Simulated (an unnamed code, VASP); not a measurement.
# LaCo2P2 in two plane-wave programs, part 3 of 3

One calculation is typed for both programs; each brings its own data sets and cutoff. How far apart do they land?

VASP 6.6.1 and the unnamed code.

So far. Step 5 (unnamed code: single point, LDA): The run ends at a pressure of -7.32 GPa, with forces up to 0.049 eV/Å. Step 6 (VASP: single point, LDA): The run ends at a pressure of -7.38 GPa, with forces up to 0.070 eV/Å.

**8. The unnamed code: single point, PBE**

Level of this step: the unnamed code beside VASP: Kohn-Sham DFT, plane waves, PBE (unnamed code).

With cell and atoms fixed, the geometry can't cause a difference; cores, projectors, grids and the points listed under the comparison can.

Input file input.yaml:

```yaml
crystal:
  lattice:
    - [-1.9001893235, 1.9001893235, 5.5070500327]
    - [1.9001893235, -1.9001893235, 5.5070500327]
    - [1.9001893235, 1.9001893235, -5.5070500327]
  atoms:
    - { symbol: La, position: [0.0, 0.0, 0.0] }
    - { symbol: Co, position: [0.25, 0.75, 0.5], spin: 2.0 }
    - { symbol: Co, position: [0.75, 0.25, 0.5], spin: 2.0 }
    - { symbol: P, position: [0.64965091, 0.64965091, 0.0] }
    - { symbol: P, position: [0.35034909, 0.35034909, 0.0] }
hamiltonian:
  xc: pbe
  pseudopotentials: { kind: paw }
magnetization:
  spin_polarized: true
kpoints:
  mp_grid: { grid: [12, 12, 12] }
scf:
  occupations: { method: methfessel_paxton, width: 0.15 }
  n_extra_bands: 9
output:
  forces: true
  stress: true
  eigenvalues: true
```

Command:

```bash
$ dft run input.yaml --threads 2 --pin off --max-ram 4608MiB --backend cpu --events-out ev --progress --plain --runs-dir out
```

Numbers of over 12 decimals in the logs are rounded to 6 here.

The log of the run:

```text
[...]
Crystal: 5 atoms, lattice volume = 79.538 Å³
Basis set: ecut = 420 eV, 1567 PW (Γ), FFT grids on a1+a3, a2+a3, a3, exchange–correlation on 54×54×90 points (8 copies of the dense FFT grid, shifted against one another)
Bands: 37, of which v1, the nominal top of the filled ones, is band 28 counted from 1 (27 counted from 0)
[...]
k-point 1 ↑: bands = [... 24 lower, 13.1004, 13.1776, 13.7197, 13.7630, 15.4188, 15.9545, 16.4035, 16.4733, ... 5 higher]
  k-point 2 ↑: bands = [... 24 lower, 12.8876, 12.9455, 13.8690, 13.9696, 14.7285, 16.1680, 16.4438, 16.6157, ... 5 higher]
  k-point 162 ↓: bands = [... 24 lower, 13.8754, 13.8754, 14.6323, 14.6512, 14.9531, 16.0748, 16.5004, 16.5004, ... 5 higher]
[key lines of the parts left out:]
SCF converged after 16 iterations
Magnetization: 1.0170 μB (28.0085 up, 26.9915 down)
Free energy (F): -18018.801869 eV
Fermi energy:    14.378529 eV
P = ⅓ Tr σ = 1.8371 GPa (18.371 kbar)
```

The job ended after 63 s (2 threads of Arm Neoverse V2, shared host; peak memory 0.88 GiB).

The run ends at a pressure of 1.84 GPa, with forces up to 0.52 eV/Å.

**9. VASP: single point, PBE**

The same cell, functional, mesh and smearing now go to VASP, with its own data sets and cutoff.

Input file INCAR:

```
SYSTEM = LaCo2P2
PREC = Accurate
ENCUT = 400
EDIFF = 1E-06
NELM = 150
ISMEAR = 1
SIGMA = 0.15
LREAL = .FALSE.
ALGO = Normal
GGA = PE
NBANDS = 28
ISPIN = 2
MAGMOM = 0 2 2 0 0
LMAXMIX = 6
AMIX = 0.2
BMIX = 1E-04
AMIX_MAG = 0.8
BMIX_MAG = 1E-04
LORBIT = 11
LWAVE = .FALSE.
LCHARG = .FALSE.
KPAR = 4
```

Input file POSCAR:

```
LaCo2P2
1.0
   -1.9001893235      1.9001893235      5.5070500327
    1.9001893235     -1.9001893235      5.5070500327
    1.9001893235      1.9001893235     -5.5070500327
La Co P
1 2 2
Direct
    0.0000000000      0.0000000000      0.0000000000
    0.2500000000      0.7500000000      0.5000000000
    0.7500000000      0.2500000000      0.5000000000
    0.6496509100      0.6496509100      0.0000000000
    0.3503490900      0.3503490900      0.0000000000
```

Input file KPOINTS:

```
Automatic mesh
0
Gamma
12 12 12
0 0 0
```

Potentials, in the order of the species: La, Co and P (PBE family, release 64).

Command:

```bash
$ mpirun -np 4 vasp_std
```

The log of the run:

```text
[banner, memory and clock lines left out]
running    4 mpi-ranks, on    1 nodes
[...]
LDA part: xc-table for (Slater+PW92), standard interpolation
 POSCAR, INCAR and KPOINTS ok, starting setup
[...]
entering main loop
       N       E                     dE             d eps       ncg     rms          rms(c)
DAV:   1     0.271083178709E+03    0.27108E+03   -0.12718E+04 18880   0.156E+03
DAV:   2     0.711962954379E+01   -0.26396E+03   -0.24646E+03 19632   0.301E+02
DAV:   3    -0.352077046446E+02   -0.42327E+02   -0.39925E+02 24772   0.130E+02
DAV:   4    -0.387716828270E+02   -0.35640E+01   -0.34158E+01 33308   0.395E+01
[...]
DAV:  15    -0.347596711150E+02   -0.15314E-04   -0.11364E-04 32296   0.856E-02    0.316E-02
DAV:  16    -0.347596743990E+02   -0.32840E-05   -0.38666E-05 30276   0.571E-02    0.970E-03
DAV:  17    -0.347596735230E+02    0.87609E-06   -0.31545E-06 23728   0.155E-02
   1 F= -.34759674E+02 E0= -.34760261E+02  d E =0.176177E-02  mag=     1.0152
```

Parts of OUTCAR (step 9):

```text
  Total        0.6058117      0.6058117      1.1896557      0.0000000      0.0000000     -0.0000000
  in kB       12.2032497     12.2032497     23.9639881      0.0000000      0.0000000     -0.0000000
  external PRESSURE =      16.1234958 kB  Pullay stress =       0.0000000 kB

 POSITION                                       TOTAL-FORCE (eV/Angst)
 -----------------------------------------------------------------------------------
      0.00000      0.00000      0.00000         0.000000      0.000000     -0.000000
      1.90019      0.00000      2.75353         0.000000      0.000000     -0.000000
      0.00000      1.90019      2.75353         0.000000      0.000000     -0.000000
      0.00000      0.00000      7.15532        -0.000000     -0.000000     -0.537284
      0.00000      0.00000      3.85878        -0.000000     -0.000000      0.537284
 -----------------------------------------------------------------------------------
    total drift:                                0.000000     -0.000000     -0.000000

  FREE ENERGIE OF THE ION-ELECTRON SYSTEM (eV)
  ---------------------------------------------------
  free  energy   TOTEN  =       -34.7596735230 eV

  energy  without entropy=      -34.7614352916  energy(sigma->0) =      -34.76026078

 magnetization (x)
# of ion       s       p       d       f       tot
--------------------------------------------------
    1       -0.000   0.001   0.007  -0.001   0.007
    2        0.008  -0.001   0.493   0.000   0.499
    3        0.008  -0.001   0.493   0.000   0.499
    4        0.002   0.006   0.000   0.000   0.008
    5        0.002   0.006   0.000   0.000   0.008
--------------------------------------------------
tot          0.018   0.011   0.993  -0.001   1.021

[... 2 parts as in an earlier step ...]

[... 1 further part left out ...]
[key lines of the parts left out:]
E-fermi :  10.1090
```

The run ends at a pressure of 1.61 GPa, with forces up to 0.54 eV/Å.

**10. Side by side**

The two programs side by side:

```csv
quantity,unnamed code,VASP,difference
pressure (GPa),1.84,1.61,+0.22
total moment (μB),1.02,1.02,0.00
moment on Co2 (μB),0.50,0.50,+0.01
moment on Co3 (μB),0.50,0.50,+0.01
```

Forces (eV/Å; atoms numbered as in POSCAR):

```csv
atom,"unnamed code x, y, z","VASP x, y, z"
La1,"0.000, 0.000, 0.000","0.000, 0.000, 0.000"
Co2,"0.000, 0.000, 0.000","0.000, 0.000, 0.000"
Co3,"0.000, 0.000, 0.000","0.000, 0.000, 0.000"
P4,"0.000, 0.000, -0.519","0.000, 0.000, -0.537"
P5,"0.000, 0.000, 0.519","0.000, 0.000, 0.537"
```

The forces differ by 6.5 meV/Å r.m.s., which is 3.3 % of the r.m.s. force of 0.20 eV/Å (both taken over all components). The unnamed code's pressure holds a Pulay correction of 0.06 GPa; VASP's holds none.

**11. Outcome**

```yaml
r_m_s_force_difference_single_point_pbesol: 11 meV/Å
difference_in_total_moment_single_point_lda: 0.037 μB
r_m_s_force_difference_single_point_lda: 7.5 meV/Å
r_m_s_force_difference_single_point_pbe: 6.5 meV/Å
```

The r.m.s. force difference is 11 meV/Å (single point, PBEsol), within the 12 meV/Å picked in this series as the mark of a large difference. 1 further run on this material is not shown. How closely two codes agree says nothing of how well the functional describes the real material.

[Lines on the potential files, build, host, timing and source positions are cut from VASP's logs without a mark.]

[Logs are printed without paths, hosts, clocks, repeated set-up lines and the standing remarks that a program may print on its own settings, such as how far it seeks lower states.]

[Hosts, paths, dates, database ids (printed as entryN), source tags and the programs' standing remarks are cut or masked in the printed files.]
